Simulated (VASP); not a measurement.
A run of VASP 6.6.1 is set up as follows.

File INCAR:

```
PREC = Accurate
ENCUT = 520
EDIFF = 1E-6
ISMEAR = -1
SIGMA = 0.01
LREAL = Auto
LASPH = T
NELM = 80
ALGO = Fast
ISIF = 2
LWAVE = F
LCHARG = T
GGA = PE
LELF = T
LVHAR = T
NBANDS = 124
```

The input KPOINTS:

```
Automatic mesh
0
Gamma
  3 3 2
```

File POSCAR:

```
CaMg11F24
1.0
    4.6250000000      4.6250000000      0.0000000000
   -4.6250000000      4.6250000000      0.0000000000
    0.0000000000      0.0000000000      9.1560000000
Ca Mg F
1 11 24
Direct
    0.0000000000      0.0000000000      0.0000000000
    0.0000000000      0.0000000000      0.3402532032
    0.0000000000      0.0000000000      0.6597467968
    0.5000000000      0.5000000000      0.0000000000
    0.5000000000      0.5000000000      0.3345219456
    0.5000000000      0.5000000000      0.6654780544
    0.5000000000      0.0000000000      0.1709382878
    0.5000000000      0.0000000000      0.5000000000
    0.5000000000      0.0000000000      0.8290617122
    0.0000000000      0.5000000000      0.1716356318
    0.0000000000      0.5000000000      0.5000000000
    0.0000000000      0.5000000000      0.8283643682
    0.3202765647      0.0000000000      0.0000000000
    0.3027831120      0.0000000000      0.3348717093
    0.3027831120      0.0000000000      0.6651282907
    0.8057932103      0.5000000000      0.0000000000
    0.8001634555      0.5000000000      0.3365026376
    0.8001634555      0.5000000000      0.6634973624
    0.5000000000      0.3035595167      0.1673212637
    0.5000000000      0.3016039882      0.5000000000
    0.5000000000      0.3035595167      0.8326787363
    0.0000000000      0.7931411660      0.1864759252
    0.0000000000      0.8011493815      0.5000000000
    0.0000000000      0.7931411660      0.8135240748
    0.6797234353      0.0000000000      0.0000000000
    0.6972168880      0.0000000000      0.3348717093
    0.6972168880      0.0000000000      0.6651282907
    0.1942067897      0.5000000000      0.0000000000
    0.1998365445      0.5000000000      0.3365026376
    0.1998365445      0.5000000000      0.6634973624
    0.5000000000      0.6964404833      0.1673212637
    0.5000000000      0.6983960118      0.5000000000
    0.5000000000      0.6964404833      0.8326787363
    0.0000000000      0.2068588340      0.1864759252
    0.0000000000      0.1988506185      0.5000000000
    0.0000000000      0.2068588340      0.8135240748
```

Potentials or basis: VASP PAW PBE potentials, release 64 (Ca_sv, Mg, F).

Launch:

```sh
$ cat potpaw_PBE.64/Ca_sv/POTCAR potpaw_PBE.64/Mg/POTCAR potpaw_PBE.64/F/POTCAR > POTCAR
$ mpirun -np 1 vasp_std > vasp.out
```

Question: Estimate the band gap on the k mesh.

Answer: 7.22 eV, direct.

Question: Estimate the pressure.

Answer: 7.7 GPa.

Forces on the atoms (eV/Å):
```
Ca   0.000  0.000  0.000
Mg   0.000  0.000  0.002
Mg   0.000  0.000 -0.002
Mg   0.000  0.000  0.000
Mg   0.000  0.000  0.002
Mg   0.000  0.000 -0.002
Mg   0.000  0.000 -0.005
Mg   0.000  0.000  0.000
Mg   0.000  0.000  0.005
Mg   0.000  0.000  0.007
Mg   0.000  0.000  0.000
Mg   0.000  0.000 -0.007
F    0.073  0.073  0.000
F    0.002  0.002 -0.004
F    0.002  0.002  0.004
F   -0.002 -0.002  0.000
F    0.001  0.001 -0.001
F    0.001  0.001  0.001
F   -0.001  0.001  0.001
F    0.000  0.000  0.000
F   -0.001  0.001 -0.001
F    0.030 -0.030  0.061
F    0.001 -0.001  0.000
F    0.030 -0.030 -0.061
F   -0.073 -0.073  0.000
F   -0.002 -0.002 -0.004
F   -0.002 -0.002  0.004
F    0.002  0.002  0.000
F   -0.001 -0.001 -0.001
F   -0.001 -0.001  0.001
F    0.001 -0.001  0.001
F    0.000  0.000  0.000
F    0.001 -0.001 -0.001
F   -0.030  0.030  0.061
F   -0.001  0.001  0.000
F   -0.030  0.030 -0.061
```

Cost: the PBE single point behind this (36 atoms in its input) needed 8.3 min (wall time) on one MPI rank of Intel Xeon 6975P-C (Granite Rapids). The host was shared, so the time is rough.
